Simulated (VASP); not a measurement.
## MoSe2: input slips in a phonon run and what they do

Some phonon runs on MoSe2 get a fault in the input on purpose. Which of them show, and how? The starting structure is a cell with measured lattice constants from the literature and the atomic positions of a computed structure of the Materials Project.

Calculated with VASP 6.6.1; Kohn-Sham DFT with plane waves and PAW; LDA.

**1. The starting structure**

Symmetry: P6_3/mmc, No. 194, hexagonal system. The conventional cell has a = 3.288 Å, b = 3.288 Å, c = 12.925 Å, α = 90.00°, β = 90.00°, γ = 120.00°. Mo has 6 Se at 2.47 Å nearest. Se has 3 Mo at 2.47 Å nearest. Farther neighbours and most contacts between anions are not listed.

Structure file:

```xyz
6
Lattice="3.2875 0.0000 0.0000 -1.6438 2.8471 0.0000 0.0000 0.0000 12.9255" Properties=species:S:1:pos:R:3 pbc="T T T"
Mo    0.0000    1.8980    3.2314
Mo    1.6438    0.9490    9.6941
Se    1.6438    0.9490    1.6516
Se    0.0000    1.8980    8.1143
Se    1.6438    0.9490    4.8112
Se    0.0000    1.8980   11.2739
```

**2. Reference modes**

The cell comes from a relaxation at this level, not shown (116.65 Å³).

The input, INCAR:

```
SYSTEM = MoSe2
PREC = Accurate
ENCUT = 450
EDIFF = 1E-08
NELM = 100
ISMEAR = 0
SIGMA = 0.03
LREAL = .FALSE.
ALGO = Normal
GGA = CA
NBANDS = 32
LASPH = .TRUE.
LORBIT = 11
LWAVE = .FALSE.
LCHARG = .FALSE.
KPAR = 8
IBRION = 6
NFREE = 2
POTIM = 0.015
NSW = 1
ISIF = 2
```

The input, POSCAR:

```
MoSe2
1.0
    3.2514595551      0.0000000000      0.0000000000
   -1.6257297776      2.8158465741      0.0000000000
    0.0000000000      0.0000000000     12.7404336509
Mo Se
2 4
Direct
    0.3333333333      0.6666666667      0.2500000000
    0.6666666667      0.3333333333      0.7500000000
    0.6666666667      0.3333333333      0.1196686520
    0.3333333333      0.6666666667      0.6196686520
    0.6666666667      0.3333333333      0.3803313480
    0.3333333333      0.6666666667      0.8803313480
```

The input, KPOINTS:

```
Automatic mesh
0
Gamma
9 9 2
0 0 0
```

The projector-augmented-wave data sets are Mo_sv and Se (LDA family, release 64).

Started as:

```bash
$ mpirun -np 8 vasp_std
```

Output:

```text
[banner, memory and clock lines left out]
running    8 mpi-ranks, on    1 nodes
 distrk:  each k-point on    1 cores,    8 groups
 distr:  one band on    1 cores,    1 groups

 POSCAR found type information on POSCAR MoSe
 POSCAR found :  2 types and       6 ions
|                                                                             |
|           W    W    AA    RRRRR   N    N  II  N    N   GGGG   !!!           |
|           W    W   A  A   R    R  NN   N  II  NN   N  G    G  !!!           |
|           W    W  A    A  R    R  N N  N  II  N N  N  G       !!!           |
|           W WW W  AAAAAA  RRRRR   N  N N  II  N  N N  G  GGG   !            |
|           WW  WW  A    A  R   R   N   NN  II  N   NN  G    G                |
|           W    W  A    A  R    R  N    N  II  N    N   GGGG   !!!           |
|                                                                             |
|     For optimal performance we recommend to set                             |
|       NCORE = 2 up to number-of-cores-per-socket                            |
|     NCORE specifies how many cores store one orbital (NPAR=cpu/NCORE).      |
|     This setting can greatly improve the performance of VASP for DFT.       |
|     The default, NCORE=1 might be grossly inefficient on modern             |
|     multi-core architectures or massively parallel machines. Do your        |
|     Unfortunately you need to use the default for GW and RPA                |
|     calculations (for HF NCORE is supported but not extensively tested      |
|     yet).                                                                   |
|                                                                             |

 LDA part: xc-table for (Slater(with rela. corr.)+CA(PZ))
 , standard interpolation
 POSCAR, INCAR and KPOINTS ok, starting setup
 FFT: planning ... GRIDC
 FFT: planning ... GRID_SOFT
 FFT: planning ... GRID
 WAVECAR not read
 entering main loop
       N       E                     dE             d eps       ncg     rms          rms(c)
DAV:   1     0.423737734943E+03    0.42374E+03   -0.26896E+04  1736   0.136E+03
DAV:   2    -0.226933090560E+02   -0.44643E+03   -0.43553E+03  1888   0.371E+02
DAV:   3    -0.468209508153E+02   -0.24128E+02   -0.23937E+02  1928   0.747E+01
DAV:   4    -0.472783814713E+02   -0.45743E+00   -0.45599E+00  1800   0.102E+01
DAV:   5    -0.472876269825E+02   -0.92455E-02   -0.92431E-02  1984   0.124E+00    0.273E+01
DAV:   6    -0.459449351751E+02    0.13427E+01   -0.12632E+01  1752   0.206E+01    0.744E+00
DAV:   7    -0.456093627136E+02    0.33557E+00   -0.78172E+00  1688   0.143E+01    0.718E+00
DAV:   8    -0.452711787504E+02    0.33818E+00   -0.12367E+00  1792   0.634E+00    0.172E+00
DAV:   9    -0.452727285569E+02   -0.15498E-02   -0.10986E-01  1960   0.158E+00    0.838E-01
DAV:  10    -0.452680488039E+02    0.46798E-02   -0.23911E-02  1920   0.960E-01    0.958E-02
DAV:  11    -0.452681155423E+02   -0.66738E-04   -0.87433E-04  1888   0.160E-01    0.416E-02
DAV:  12    -0.452681043615E+02    0.11181E-04   -0.62263E-05  1896   0.421E-02    0.231E-02
DAV:  13    -0.452681026984E+02    0.16631E-05   -0.38962E-05  1984   0.338E-02    0.143E-02
DAV:  14    -0.452681020916E+02    0.60675E-06   -0.47350E-06  1848   0.133E-02    0.127E-03
DAV:  15    -0.452681021400E+02   -0.48344E-07   -0.25971E-07  1904   0.205E-03    0.173E-03
DAV:  16    -0.452681021179E+02    0.22015E-07   -0.11927E-07  1944   0.199E-03    0.222E-04
DAV:  17    -0.452681021186E+02   -0.61391E-09   -0.34913E-09  1120   0.365E-04
   1 F= -.45268102E+02 E0= -.45268102E+02  d E =-.132648E-11
[... from here on, the cycles between the ionic steps are left out ...]
   2 F= -.45266037E+02 E0= -.45266037E+02  d E =-.332079E-12
   3 F= -.45266037E+02 E0= -.45266037E+02  d E =-.332263E-12
   4 F= -.45264982E+02 E0= -.45264982E+02  d E =-.257918E-11
   5 F= -.45264982E+02 E0= -.45264982E+02  d E =-.257983E-11
   6 F= -.45267114E+02 E0= -.45267114E+02  d E =-.684662E-12
   7 F= -.45267114E+02 E0= -.45267114E+02  d E =-.684462E-12
   8 F= -.45266284E+02 E0= -.45266284E+02  d E =-.928547E-13
 Finite differences progress:
  Degree of freedom:   4/  4
  Displacement:        1/  2
  Total:               7/  8
 bond charge predicted
       N       E                     dE             d eps       ncg     rms          rms(c)
DAV:   1    -0.452645748399E+02    0.17094E-02   -0.80657E-01  1536   0.312E+00    0.482E-01
DAV:   2    -0.452664673373E+02   -0.18925E-02   -0.25058E-02  1920   0.618E-01    0.283E-01
DAV:   3    -0.452664072779E+02    0.60059E-04   -0.37602E-04  1624   0.115E-01    0.154E-01
DAV:   4    -0.452663900639E+02    0.17214E-04   -0.13208E-04  1912   0.560E-02    0.312E-02
DAV:   5    -0.452663848308E+02    0.52331E-05   -0.57836E-05  1960   0.468E-02    0.114E-02
DAV:   6    -0.452663833817E+02    0.14492E-05   -0.79008E-06  1912   0.156E-02    0.418E-03
DAV:   7    -0.452663832567E+02    0.12503E-06   -0.72586E-07  1808   0.402E-03    0.238E-03
DAV:   8    -0.452663832433E+02    0.13400E-07   -0.16450E-07  1664   0.231E-03    0.551E-04
DAV:   9    -0.452663832431E+02    0.15370E-09   -0.24792E-08  1360   0.804E-04
   9 F= -.45266383E+02 E0= -.45266383E+02  d E =-.291564E-54
 Finite differences progress:
  Degree of freedom:   4/  4
  Displacement:        2/  2
  Total:               8/  8
```

The job ended after 2.5 min (8 MPI ranks of AMD EPYC 7R43, shared host; peak memory 3.5 GiB).

The logs omit lines about the potential files and the build; timing stands in the text.

Parts of OUTCAR (step 2):

```text
ion  position               nearest neighbor table
   1  0.333  0.667  0.250-   3 2.51   5 2.51   3 2.51   5 2.51   3 2.51   5 2.51
   2  0.667  0.333  0.750-   4 2.51   6 2.51   4 2.51   6 2.51   4 2.51   6 2.51
   3  0.667  0.333  0.120-   1 2.51   1 2.51   1 2.51
   4  0.333  0.667  0.620-   2 2.51   2 2.51   2 2.51
   5  0.667  0.333  0.380-   1 2.51   1 2.51   1 2.51
   6  0.333  0.667  0.880-   2 2.51   2 2.51   2 2.51

  LATTYP: Found a hexagonal cell.
 ALAT       =     3.2514595551
 C/A-ratio  =     3.9183737134

 Subroutine GETGRP returns: Found 24 space group operations
 (whereof 12 operations were pure point group operations)

The static configuration has the point symmetry D_3d.
 The point group associated with its full space group is D_6h.

 Found     24 irreducible k-points:

   k-points           NKPTS =     24   k-points in BZ     NKDIM =     24   number of bands    NBANDS=     32

   dimension x,y,z NGX =    24 NGY =   24 NGZ =   90
   dimension x,y,z NGXF=    48 NGYF=   48 NGZF=  180

   ENCUT  =  450.0 eV  33.07 Ry    5.75 a.u.   5.62  5.62 22.04*2*pi/ulx,y,z

   NELECT =      52.0000    total number of electrons

 k-points in reciprocal lattice and weights: Automatic mesh
   0.00000000  0.00000000  0.00000000       0.006
   0.11111111 -0.00000000  0.00000000       0.037
   0.22222222 -0.00000000  0.00000000       0.037
   0.33333333  0.00000000  0.00000000       0.037
   0.44444444 -0.00000000  0.00000000       0.037
   0.11111111  0.11111111  0.00000000       0.037
   0.22222222  0.11111111  0.00000000       0.074
   0.33333333  0.11111111  0.00000000       0.074
   0.44444444  0.11111111  0.00000000       0.037
[...]
0.33333333  0.22222222  0.50000000       0.074
   0.33333333  0.33333333  0.50000000       0.012

 average (electrostatic) potential at core
       1 -74.9987       2 -75.0013       3 -57.6768       4 -57.6834       5 -57.6740
       6 -57.6859

 E-fermi :   7.2120

 k-point     1 :       0.0000    0.0000    0.0000
  band No.  band energies     occupation
    ...
     22       5.3921      2.00000
     23       5.3921      2.00000
     24       5.6147      2.00000
     25       6.1636      2.00000
     26       6.8884      2.00000
     27       9.4314      0.00000
     28       9.4314      0.00000
     29       9.5130      0.00000
     30       9.5130      0.00000
     31       9.6070      0.00000
    ...

 k-point     2 :       0.1111   -0.0000    0.0000
  band No.  band energies     occupation
    ...
     22       5.1165      2.00000
     23       5.3514      2.00000
     24       5.6644      2.00000
     25       6.3342      2.00000
     26       6.5802      2.00000
     27       9.0120      0.00000
     28       9.0631      0.00000
     29       9.1573      0.00000
     30       9.2633      0.00000
     31       9.3132      0.00000
    ...

 k-point     3 :       0.2222   -0.0000    0.0000
  band No.  band energies     occupation
    ...
     22       4.9348      2.00000
     23       5.0183      2.00000
     24       5.5942      2.00000
     25       5.7643      2.00000
     26       5.8017      2.00000
     27       8.0906      0.00000
     28       8.7870      0.00000
     29       8.8165      0.00000
     30       8.9561      0.00000
     31       9.1031      0.00000
    ...

  Total       -0.1500296     -0.1500296     -0.4052150      0.0000000      0.0000000     -0.0000000
  in kB       -2.0607053     -2.0607053     -5.5657613      0.0000000      0.0000000     -0.0000000
  external PRESSURE =      -3.2290573 kB  Pullay stress =       0.0000000 kB

  energy-cutoff  :      450.00
  volume of cell :      116.65
      direct lattice vectors                 reciprocal lattice vectors
     3.251459555  0.000000000  0.000000000     0.307554187  0.177566493  0.000000000
    -1.625729778  2.815846574  0.000000000     0.000000000  0.355132985  0.000000000
     0.000000000  0.000000000 12.740433651     0.000000000  0.000000000  0.078490264

 POSITION                                       TOTAL-FORCE (eV/Angst)
 -----------------------------------------------------------------------------------
     -0.00000      1.87723      3.18511        -0.000000      0.000000     -0.201520
      1.62573      0.93862      9.55533        -0.000000      0.000000      0.000393
      1.62573      0.93862      1.50963         0.000000     -0.000000      0.229615
     -0.00000      1.87723      7.89485         0.000000     -0.000000     -0.002805
      1.62573      0.93862      4.84559         0.000000      0.000000     -0.023128
     -0.00000      1.87723     11.21580         0.000000     -0.000000     -0.002555
 -----------------------------------------------------------------------------------
    total drift:                                0.000000      0.000000      0.000221

  FREE ENERGIE OF THE ION-ELECTRON SYSTEM (eV)
  ---------------------------------------------------
  free  energy   TOTEN  =       -45.2663832431 eV

  energy  without entropy=      -45.2663832431  energy(sigma->0) =      -45.26638324

 Eigenvectors and eigenvalues of the dynamical matrix
 ----------------------------------------------------

   1 f  =   10.690002 THz    67.167263 2PiTHz  356.580081 cm-1    44.210276 meV
             X         Y         Z           dx          dy          dz
     -0.000000  1.877231  3.185108    -0.000000   -0.000000    0.557094
      1.625730  0.938616  9.555325    -0.000000   -0.000000   -0.557094
      1.625730  0.938616  1.524631     0.000000    0.000000   -0.307934
     -0.000000  1.877231  7.894847     0.000000    0.000000    0.307934
      1.625730  0.938616  4.845586     0.000000    0.000000   -0.307934
     -0.000000  1.877231 11.215803     0.000000    0.000000    0.307934

   2 f  =   10.582685 THz    66.492969 2PiTHz  353.000364 cm-1    43.766447 meV
             X         Y         Z           dx          dy          dz
     -0.000000  1.877231  3.185108    -0.000000   -0.000000    0.557712
      1.625730  0.938616  9.555325     0.000000    0.000000    0.557712
      1.625730  0.938616  1.524631     0.000000    0.000000   -0.307374
     -0.000000  1.877231  7.894847    -0.000000   -0.000000   -0.307374
      1.625730  0.938616  4.845586     0.000000    0.000000   -0.307374
     -0.000000  1.877231 11.215803    -0.000000   -0.000000   -0.307374

   3 f  =    8.653405 THz    54.370946 2PiTHz  288.646516 cm-1    35.787591 meV
             X         Y         Z           dx          dy          dz
     -0.000000  1.877231  3.185108     0.371153   -0.416295    0.000000
      1.625730  0.938616  9.555325     0.371153   -0.416295    0.000000
      1.625730  0.938616  1.524631    -0.204543    0.229421    0.000000
     -0.000000  1.877231  7.894847    -0.204543    0.229421    0.000000
      1.625730  0.938616  4.845586    -0.204543    0.229421   -0.000000
     -0.000000  1.877231 11.215803    -0.204543    0.229421   -0.000000

   4 f  =    8.653405 THz    54.370946 2PiTHz  288.646516 cm-1    35.787591 meV
             X         Y         Z           dx          dy          dz
     -0.000000  1.877231  3.185108     0.416295    0.371153    0.000000
      1.625730  0.938616  9.555325     0.416295    0.371153    0.000000
      1.625730  0.938616  1.524631    -0.229421   -0.204543   -0.000000
     -0.000000  1.877231  7.894847    -0.229421   -0.204543   -0.000000
      1.625730  0.938616  4.845586    -0.229421   -0.204543    0.000000
     -0.000000  1.877231 11.215803    -0.229421   -0.204543    0.000000

   5 f  =    8.647017 THz    54.330808 2PiTHz  288.433428 cm-1    35.761171 meV
             X         Y         Z           dx          dy          dz
     -0.000000  1.877231  3.185108    -0.371695    0.416906    0.000000
      1.625730  0.938616  9.555325     0.371695   -0.416906    0.000000
      1.625730  0.938616  1.524631     0.204048   -0.228868    0.000000
     -0.000000  1.877231  7.894847    -0.204048    0.228868    0.000000
      1.625730  0.938616  4.845586     0.204048   -0.228868    0.000000
     -0.000000  1.877231 11.215803    -0.204048    0.228868   -0.000000

   6 f  =    8.647017 THz    54.330808 2PiTHz  288.433428 cm-1    35.761171 meV
             X         Y         Z           dx          dy          dz
     -0.000000  1.877231  3.185108    -0.416906   -0.371695    0.000000
      1.625730  0.938616  9.555325     0.416906    0.371695   -0.000000
      1.625730  0.938616  1.524631     0.228868    0.204048    0.000000
     -0.000000  1.877231  7.894847    -0.228868   -0.204048   -0.000000
      1.625730  0.938616  4.845586     0.228868    0.204048    0.000000
     -0.000000  1.877231 11.215803    -0.228868   -0.204048    0.000000

   7 f  =    7.386978 THz    46.413751 2PiTHz  246.403057 cm-1    30.550072 meV
             X         Y         Z           dx          dy          dz
     -0.000000  1.877231  3.185108     0.000000   -0.000000   -0.000000
      1.625730  0.938616  9.555325    -0.000000   -0.000000    0.000000
      1.625730  0.938616  1.524631    -0.000000    0.000000   -0.500000
     -0.000000  1.877231  7.894847     0.000000    0.000000   -0.500000
      1.625730  0.938616  4.845586     0.000000   -0.000000    0.500000
     -0.000000  1.877231 11.215803    -0.000000   -0.000000    0.500000

   8 f  =    7.290880 THz    45.809952 2PiTHz  243.197591 cm-1    30.152645 meV
             X         Y         Z           dx          dy          dz
     -0.000000  1.877231  3.185108    -0.000000    0.000000    0.000000
      1.625730  0.938616  9.555325    -0.000000   -0.000000    0.000000
      1.625730  0.938616  1.524631     0.000000   -0.000000    0.500000
     -0.000000  1.877231  7.894847     0.000000    0.000000   -0.500000
      1.625730  0.938616  4.845586    -0.000000    0.000000   -0.500000
     -0.000000  1.877231 11.215803    -0.000000   -0.000000    0.500000

   9 f  =    5.117669 THz    32.155261 2PiTHz  170.707055 cm-1    21.164968 meV
             X         Y         Z           dx          dy          dz
     -0.000000  1.877231  3.185108     0.000000   -0.000000   -0.000000
      1.625730  0.938616  9.555325    -0.000000    0.000000   -0.000000
      1.625730  0.938616  1.524631     0.332730   -0.373216   -0.000000
     -0.000000  1.877231  7.894847     0.332730   -0.373216   -0.000000
      1.625730  0.938616  4.845586    -0.332730    0.373216    0.000000
     -0.000000  1.877231 11.215803    -0.332730    0.373216    0.000000

  10 f  =    5.117669 THz    32.155261 2PiTHz  170.707055 cm-1    21.164968 meV
             X         Y         Z           dx          dy          dz
     -0.000000  1.877231  3.185108    -0.000000    0.000000   -0.000000
      1.625730  0.938616  9.555325    -0.000000    0.000000    0.000000
      1.625730  0.938616  1.524631    -0.373216   -0.332730    0.000000
     -0.000000  1.877231  7.894847    -0.373216   -0.332730   -0.000000
      1.625730  0.938616  4.845586     0.373216    0.332730    0.000000
     -0.000000  1.877231 11.215803     0.373216    0.332730    0.000000

  11 f  =    5.065006 THz    31.824370 2PiTHz  168.950406 cm-1    20.947171 meV
             X         Y         Z           dx          dy          dz
     -0.000000  1.877231  3.185108    -0.000000    0.000000    0.000000
      1.625730  0.938616  9.555325    -0.000000    0.000000    0.000000
      1.625730  0.938616  1.524631    -0.332733    0.373214    0.000000
     -0.000000  1.877231  7.894847     0.332733   -0.373214   -0.000000
      1.625730  0.938616  4.845586     0.332733   -0.373214   -0.000000
     -0.000000  1.877231 11.215803    -0.332733    0.373214    0.000000

  12 f  =    5.065006 THz    31.824370 2PiTHz  168.950406 cm-1    20.947171 meV
             X         Y         Z           dx          dy          dz
     -0.000000  1.877231  3.185108     0.000000    0.000000    0.000000
      1.625730  0.938616  9.555325     0.000000    0.000000    0.000000
      1.625730  0.938616  1.524631     0.373214    0.332733   -0.000000
     -0.000000  1.877231  7.894847    -0.373214   -0.332733   -0.000000
      1.625730  0.938616  4.845586    -0.373214   -0.332733   -0.000000
     -0.000000  1.877231 11.215803     0.373214    0.332733    0.000000

  13 f  =    1.370339 THz     8.610097 2PiTHz   45.709604 cm-1     5.667266 meV
             X         Y         Z           dx          dy          dz
     -0.000000  1.877231  3.185108     0.000000   -0.000000   -0.435484
      1.625730  0.938616  9.555325     0.000000    0.000000    0.435484
      1.625730  0.938616  1.524631     0.000000   -0.000000   -0.393925
     -0.000000  1.877231  7.894847     0.000000    0.000000    0.393925
      1.625730  0.938616  4.845586     0.000000   -0.000000   -0.393925
     -0.000000  1.877231 11.215803     0.000000    0.000000    0.393925
    [... 42 further lines ...]
     -0.000000  1.877231  7.894847    -0.393854   -0.020177    0.000000
      1.625730  0.938616  4.845586    -0.393854   -0.020177    0.000000
     -0.000000  1.877231 11.215803    -0.393854   -0.020177    0.000000

 ELASTIC MODULI CONTR FROM IONIC RELAXATION (kBar)
 Direction    XX          YY          ZZ          XY          YZ          ZX
 --------------------------------------------------------------------------------
 XX        -395.3711   -235.7470   -849.3520      0.0000      0.0000      0.0000
 YY        -235.7470   -395.3711   -849.3520      0.0000     -0.0000      0.0000
 ZZ        -849.3520   -849.3520  -2286.0976      0.0000      0.0000      0.0000
 XY           0.0000      0.0000      0.0000    -79.8121      0.0000      0.0000
 YZ          -0.0000      0.0000      0.0000      0.0000  -1131.8430      0.0000
 ZX           0.0000     -0.0000      0.0000     -0.0000      0.0000  -1131.8430
 --------------------------------------------------------------------------------

 total charge
# of ion       s       p       d       tot
------------------------------------------
    1        2.284   6.196   4.007  12.487
    2        2.284   6.196   4.007  12.487
    3        1.483   2.338   0.069   3.891
    4        1.483   2.338   0.069   3.891
    5        1.483   2.338   0.069   3.891
    6        1.483   2.338   0.069   3.891
--------------------------------------------------
tot         10.501  21.745   8.291  40.536

[... 3 further parts left out ...]
```

The last energy, forces, stress and levels in OUTCAR belong to the last displaced cell, not to the cell of POSCAR.

Reference: the zone-centre modes are B1g (2) 356.6, A2u 353.0, A1g 246.4, B2u 243.2, E1g 170.7, E2u 169.0, B1g (1) 45.7, E2g 28.8 cm⁻¹ (levels within 1 cm⁻¹ of another are left out).

[end of part 1 of 2]

[Lines on the potential files, build, host, timing and source positions are cut from VASP's logs without a mark.]

[Logs are printed without paths, hosts, clocks, repeated set-up lines and the standing remarks that a program may print on its own settings, such as how far it seeks lower states.]

[Hosts, paths, dates, database ids (printed as entryN), source tags and the programs' standing remarks are cut or masked in the printed files.]
